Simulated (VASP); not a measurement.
# Si (I4/mmm) in VASP: single point with r2SCAN

Aim: the single point of Si with r2SCAN.

All numbers are computed with VASP 6.6.1; they aren't measurements. Logs are shortened: lines on timing, memory, paths and dates and some standing lists are left out, and cuts for length are marked.

### Step 1. The crystal as given

Symmetry: I4/mmm, No. 139, tetragonal system. The conventional cell has a = 6.651 Å, b = 6.651 Å, c = 3.845 Å, α = 90.00°, β = 90.00°, γ = 90.00°. Si (site symmetry m2m) is surrounded by 4 Si at 2.34 to 2.38 Å.

This isn't the form of Si at room conditions, which is diamond.

### Step 2. Single point, r2SCAN

POSCAR

```
Si
1.0
    5.0806229906      0.0000000038      0.0000000101
   -3.6258536335      3.5589205387      0.0000000101
   -0.7273846879     -1.7794602943      4.7028887452
Si
4
Direct
    0.1788010600      0.1788010600      0.3576021200
    0.8211989400      0.8211989400      0.6423978800
    0.1788010600      0.8211989400      0.0000000000
    0.8211989400      0.1788010600      0.0000000000
```

INCAR.step1

```
SYSTEM = Si
PREC     = Accurate       ! precision mode
ENCUT    = 520            ! plane-wave cutoff, eV
ISMEAR   = -1             ! smearing method
SIGMA    = 0.1            ! smearing width, eV
LREAL    = .False.        ! projectors in reciprocal space
LASPH    = .True.         ! aspherical terms in the spheres
NELM     = 100            ! most SCF steps
NBANDS   = 16             ! bands
GGA      = PE             ! functional
ALGO     = Normal         ! electronic algorithm
EDIFF    = 1E-4           ! SCF threshold, eV
LWAVE    = .True.         ! write WAVECAR
LCHARG   = .False.        ! write CHGCAR
```

INCAR.step2

```
SYSTEM = Si
PREC     = Accurate       ! precision mode
ENCUT    = 520            ! plane-wave cutoff, eV
EDIFF    = 1E-6           ! SCF threshold, eV
ISMEAR   = -1             ! smearing method
SIGMA    = 0.1            ! smearing width, eV
LREAL    = .False.        ! projectors in reciprocal space
LASPH    = .True.         ! aspherical terms in the spheres
NELM     = 100            ! most SCF steps
ALGO     = Normal         ! electronic algorithm
ISIF     = 2              ! what is computed and relaxed
LWAVE    = .False.        ! write WAVECAR
LCHARG   = .False.        ! write CHGCAR
METAGGA  = R2SCAN         ! meta-GGA
LMIXTAU  = .True.       
NBANDS   = 16             ! bands
ISTART   = 1
```

KPOINTS

```
Automatic mesh
0
Gamma
  6 6 6
  0 0 0
```

Potentials or basis: VASP PAW PBE potentials, release 64 (Si).

Command:

```sh
cat potpaw_PBE.64/Si/POTCAR > POTCAR
cp INCAR.step1 INCAR
mpirun -np 1 vasp_std > vasp.out
cp INCAR.step2 INCAR
mpirun -np 1 vasp_std > vasp.out
```

OUTCAR:

```text
SYSTEM = Si
   PREC = Accurate
   ENCUT = 520
   EDIFF = 1E-6
   ISMEAR = -1
   LREAL = .False.
   LASPH = .True.
   NELM = 100
   ISIF = 2
   METAGGA = R2SCAN
   ISTART = 1

 ion  position               nearest neighbor table
   1  0.179  0.179  0.358-   2 2.34   2 2.34   3 2.38   4 2.38
   2  0.821  0.821  0.642-   1 2.34   1 2.34   4 2.38   3 2.38
   3  0.179  0.821  0.000-   4 2.34   4 2.34   1 2.38   2 2.38
   4  0.821  0.179  0.000-   3 2.34   3 2.34   2 2.38   1 2.38

  LATTYP: Found a body centered tetragonal cell.
 ALAT       =     6.6508890600
 C/A-ratio  =     0.5780838697

  Lattice vectors:

 A1 = (   5.0806229906,   0.0000000038,   0.0000000101)
 A2 = (  -3.6258536335,   3.5589205387,   0.0000000101)
 A3 = (  -0.7273846879,  -1.7794602943,   4.7028887452)

Analysis of symmetry for initial positions (statically):
=====================================================================
 Subroutine PRICEL returns:
 Original cell was already a primitive cell.

 Routine SETGRP: Setting up the symmetry group for a
 body centered tetragonal supercell.

 Subroutine GETGRP returns: Found 16 space group operations
 (whereof 16 operations were pure point group operations)
 out of a pool of 16 trial point group operations.

The static configuration has the point symmetry D_4h.

Analysis of symmetry for dynamics (positions and initial velocities):
=====================================================================
 Subroutine PRICEL returns:
 Original cell was already a primitive cell.

 Routine SETGRP: Setting up the symmetry group for a
 body centered tetragonal supercell.

 Subroutine GETGRP returns: Found 16 space group operations
 (whereof 16 operations were pure point group operations)
 out of a pool of 16 trial point group operations.

The dynamic configuration has the point symmetry D_4h.

 Subroutine INISYM returns: Found 16 space group operations
 (whereof 16 operations are pure point group operations),
 and found     1 'primitive' translations

----------------------------------------------------------------------------------------

                                     Primitive cell

  volume of cell :      85.0354

  direct lattice vectors                    reciprocal lattice vectors
     5.080622991  0.000000004  0.000000010     0.196826255  0.200527993  0.106317634
    -3.625853633  3.558920539  0.000000010    -0.000000000  0.280984076  0.106317634
    -0.727384688 -1.779460294  4.702888745    -0.000000000 -0.000000001  0.212635266

  length of vectors
     5.080622991  5.080622991  5.080622991     0.300425515  0.300425515  0.212635266

  position of ions in fractional coordinates (direct lattice)
     0.178801060  0.178801060  0.357602120
     0.821198940  0.821198940  0.642397880
     0.178801060  0.821198940  0.000000000
     0.821198940  0.178801060  0.000000000

  ion indices of the primitive-cell ions
   primitive index   ion index
                 1           1
                 2           2
                 3           3
                 4           4

----------------------------------------------------------------------------------------

 KPOINTS: Automatic mesh

Automatic generation of k-mesh.
 Grid dimensions read from file:
 generate k-points for:    6    6    6

 Generating k-lattice:

  Cartesian coordinates                     Fractional coordinates (reciprocal lattice)
     0.032804376  0.033421332  0.017719606     0.166666667 -0.000000000 -0.000000000
    -0.000000000  0.046830679  0.017719606     0.000000000  0.166666667  0.000000000
    -0.000000000 -0.000000000  0.035439211     0.000000000  0.000000000  0.166666667

  Length of vectors
     0.050070919  0.050070919  0.035439211

  Shift w.r.t. Gamma in fractional coordinates (k-lattice)
     0.000000000  0.000000000  0.000000000

 Subroutine IBZKPT returns following result:
 ===========================================

 Found     30 irreducible k-points:

 Following reciprocal coordinates:
            Coordinates               Weight
  0.000000  0.000000  0.000000      1.000000
  0.166667  0.000000  0.000000      8.000000
  0.333333 -0.000000  0.000000      8.000000
  0.500000  0.000000 -0.000000      4.000000
  0.166667  0.166667  0.000000      8.000000
  0.333333  0.166667 -0.000000     16.000000
[... 16 lines left out ...]
 -0.333333 -0.333333  0.166667      8.000000
 -0.166667 -0.333333  0.166667      8.000000
 [... further k-points ...]
   k-points           NKPTS =     30   k-points in BZ     NKDIM =     30   number of bands    NBANDS=     16
   number of dos      NEDOS =    301   number of ions     NIONS =      4
   total plane-waves  NPLWV =  64000
   dimension x,y,z NGX =    40 NGY =   40 NGZ =   40
   dimension x,y,z NGXF=    80 NGYF=   80 NGZF=   80
   ions per type =               4
   NGX,Y,Z   is equivalent  to a cutoff of  13.09, 13.09, 13.09 a.u.
   NGXF,Y,Z  is equivalent  to a cutoff of  26.18, 26.18, 26.18 a.u.
 SYSTEM =  Si
   PREC   = accura    normal or accurate (medium, high low for compatibility)
   ISTART =      1    job   : 0-new  1-cont  2-samecut
   ICHARG =      0    charge: 1-file 2-atom 10-const
   ISPIN  =      1    spin polarized calculation?
   LNONCOLLINEAR =      F non collinear calculations
   LSORBIT =      F    spin-orbit coupling
   LASPH  =      T    aspherical Exc in radial PAW
   ENCUT  =  520.0 eV  38.22 Ry    6.18 a.u.   9.45  9.45  9.45*2*pi/ulx,y,z
   NELM   =    100;   NELMIN=  2; NELMDL=  0     # of ELM steps
   EDIFF  = 0.1E-05   stopping-criterion for ELM
   LREAL  =      F    real-space projection
   EDIFFG = 0.1E-04   stopping-criterion for IOM
   NSW    =      0    number of steps for IOM
   IBRION =     -1    ionic relax: 0-MD 1-quasi-New 2-CG
   NFREE  =      0    steps in history (QN), initial steepest desc. (CG)
   ISIF   =      2    stress and relaxation
   ISYM   =      2    0-nonsym 1-usesym 2-fastsym
   POTIM  = 0.5000    time-step for ionic-motion
   TEBEG  =    0.0;   TEEND  =   0.0 temperature during run
   PSTRESS=    0.0 pullay stress
   NELECT =      16.0000    total number of electrons
   NUPDOWN=      -1.0000    fix difference up-down
   EMIN   =  10.00;   EMAX   =-10.00  energy-range for DOS
   EFERMI =   0.00;   METHOD = LEGACY
   ISMEAR =    -1;   SIGMA  =   0.10  broadening in eV -4-tet -1-fermi 0-gaus
   EFERMI_NEDOS =   21; number of points for ismear=-14 and -15
   IALGO  =     38    algorithm
   IMIX   =      4    mixing-type and parameters
     AMIX     =   0.40;   BMIX     =  1.00
     AMIX_MAG =   1.60;   BMIX_MAG =  1.00
  volume/ion in A,a.u.               =      21.26       143.46
  Fermi-wavevector in a.u.,A,eV,Ry     =   0.938098  1.772748 11.973504  0.880028
  Thomas-Fermi vector in A             =   2.065275
   LORBIT       =      0    0 simple, 1 ext, 2 COOP (PROOUT), +10 PAW based schemes
   METAGGA = R2SCAN    functional components
   LHFCALC =     F    Hartree Fock is set to
   AEXX    =    0.0000 exact exchange contribution
   IVDW    =     0    specifies the selected vdW correction
   LEPSILON=     F    determine dielectric tensor
   LRPA    =     F    only Hartree local field effects (RPA)
 non-spin polarized calculation
  energy-cutoff  :      520.00
  volume of cell :       85.04
 maximum number of plane-waves:      2319
 NGX is ok and might be reduce to    40
   NGX = 19   NGY = 19   NGZ = 19

 number of electron      16.0000000 magnetization

 Free energy of the ion-electron system (eV)
  ---------------------------------------------------
  ext. energy  EPLUGINS =         0.00000000
  ---------------------------------------------------
  free energy    TOTEN  =       -34.62236637 eV

  energy without entropy =      -34.62030626  energy(sigma->0) =      -34.62133631

 E-fermi :   5.5779     XC(G=0):  -9.5333

 val. band max:        5.3738937659   @ k =   0.5000   0.5000   0.5000
 cond. band min:       5.7836181227   @ k =  -0.1667  -0.1667   0.1667
 fundamental gap:      0.4097243568
 Fermi energy:         5.5779205505

 k-point     1 :       0.0000    0.0000    0.0000
  band No.  band energies     occupation
      1      -7.2606      2.00000
      2      -2.7957      2.00000
      3      -0.4339      2.00000
      4      -0.4339      2.00000
      5       1.4281      2.00000
      6       3.7819      2.00000
[... 8 lines left out ...]
     15      11.1469      0.00000
     16      12.8856      0.00000

 k-point     2 :       0.1667    0.0000    0.0000
  band No.  band energies     occupation
      1      -6.9397      2.00000
      2      -2.8413      2.00000
      3      -0.8414      2.00000
      4      -0.0509      2.00000
      5       1.6331      2.00000
      6       2.4195      2.00000
[... 8 lines left out ...]
     15      10.6581      0.00000
     16      13.5104      0.00000

 k-point     3 :       0.3333   -0.0000    0.0000
  band No.  band energies     occupation
      1      -6.0401      2.00000
      2      -2.7033      2.00000
      3      -2.0764      2.00000
      4      -0.3568      2.00000
      5       1.0754      2.00000
      6       1.7800      2.00000
[... 8 lines left out ...]
     15      12.5146      0.00000
     16      12.5768      0.00000

 k-point     4 :       0.5000    0.0000   -0.0000
  band No.  band energies     occupation
      1      -5.1843      2.00000
      2      -3.2149      2.00000
      3      -2.4398      2.00000
      4      -1.0231      2.00000
      5       0.8025      2.00000
      6       1.7507      2.00000
[... 8 lines left out ...]
     15      11.3512      0.00000
     16      13.5827      0.00000

 k-point     5 :       0.1667    0.1667    0.0000
  band No.  band energies     occupation
      1      -6.1828      2.00000
      2      -2.5156      2.00000
      3      -1.2572      2.00000
      4      -1.0607      2.00000
      5       1.1630      2.00000
      6       1.9846      2.00000
[... 8 lines left out ...]
     15      11.7979      0.00000
     16      13.1127      0.00000

 k-point     6 :       0.3333    0.1667   -0.0000
  band No.  band energies     occupation
      1      -5.1948      2.00000
      2      -3.0355      2.00000
      3      -2.6389      2.00000
      4      -1.0705      2.00000
      5       0.7501      2.00000
      6       2.3282      2.00000
[... 8 lines left out ...]
     15      12.3644      0.00000
     16      13.9604      0.00000
[... 267 lines left out ...]
 k-point    21 :      -0.3333    0.5000    0.1667
  band No.  band energies     occupation
      1      -5.7760      2.00000
      2      -4.6155      2.00000
      3      -2.5539      2.00000
      4       1.1973      2.00000
      5       1.4394      2.00000
      6       2.2870      2.00000
[... 8 lines left out ...]
     15      10.9547      0.00000
     16      12.1416      0.00000

 k-point    22 :      -0.1667    0.5000    0.1667
  band No.  band energies     occupation
      1      -5.2587      2.00000
      2      -3.5834      2.00000
      3      -3.1430      2.00000
      4       0.2291      2.00000
      5       0.7077      2.00000
      6       1.7729      2.00000
[... 8 lines left out ...]
     15      11.7338      0.00000
     16      12.2998      0.00000

 k-point    23 :      -0.3333   -0.3333    0.1667
  band No.  band energies     occupation
      1      -4.9007      2.00000
      2      -3.9695      2.00000
      3      -3.2696      2.00000
      4       0.0402      2.00000
      5       0.9730      2.00000
      6       1.4277      2.00000
[... 8 lines left out ...]
     15      11.7346      0.00000
     16      12.0340      0.00000

 k-point    24 :      -0.1667   -0.3333    0.1667
  band No.  band energies     occupation
      1      -5.2939      2.00000
      2      -2.8196      2.00000
      3      -2.6194      2.00000
      4      -0.5306      2.00000
      5       0.0560      2.00000
      6       2.2973      2.00000
[... 8 lines left out ...]
     15      11.4096      0.00000
     16      12.7143      0.00000

 [... further k-points ...]
[... 5 lines left out ...]
  --------------------------------------------------------------------------------------
  -------------------------------------------------------------------------------------
  Total       -0.0715936     -0.0592378     -0.0740723      0.0060639      0.0000000      0.0000000
  in kB       -1.3489156     -1.1161157     -1.3956178      0.1142513      0.0000000      0.0000000
  external PRESSURE =      -1.2868830 kB  Pullay stress =       0.0000000 kB

 VOLUME and BASIS-vectors are now :
 -----------------------------------------------------------------------------
  energy-cutoff  :      520.00
  volume of cell :       85.04
      direct lattice vectors                 reciprocal lattice vectors
     5.080622991  0.000000004  0.000000010     0.196826255  0.200527993  0.106317634
    -3.625853633  3.558920539  0.000000010    -0.000000000  0.280984076  0.106317634
    -0.727384688 -1.779460294  4.702888745    -0.000000000 -0.000000001  0.212635266

 POSITION                                       TOTAL-FORCE (eV/Angst)
 -----------------------------------------------------------------------------------
     -0.00000     -0.00000      1.68176        -0.000000     -0.000000      0.001169
      0.72738      1.77946      3.02113         0.000000      0.000000     -0.001169
     -2.06913      2.92258      0.00000         0.001082     -0.000442      0.000000
      3.52390      0.63634      0.00000        -0.001082      0.000442     -0.000000
 -----------------------------------------------------------------------------------
    total drift:                               -0.000000      0.000000     -0.000000

  FREE ENERGIE OF THE ION-ELECTRON SYSTEM (eV)
  ---------------------------------------------------
  free  energy   TOTEN  =       -34.6223663679 eV

  energy  without entropy=      -34.6203062598  energy(sigma->0) =      -34.62133631
```

Wall time 5.2 min (1 thread of AMD EPYC 7R43 (Zen 3), shared host); peak memory 0.2 GiB.

What came out:

| Property | Result |
| --- | --- |
| Free energy | -34.6224 eV |
| Pressure | -0.1 GPa |
| Band gap on the k mesh | 0.41 eV, indirect (least direct gap 0.59 eV) |

Caveat: the PAW data sets were made with another functional, which shifts forces and pressure a little. r2SCAN opens gaps a little over a GGA but as a rule still falls short of measured ones.
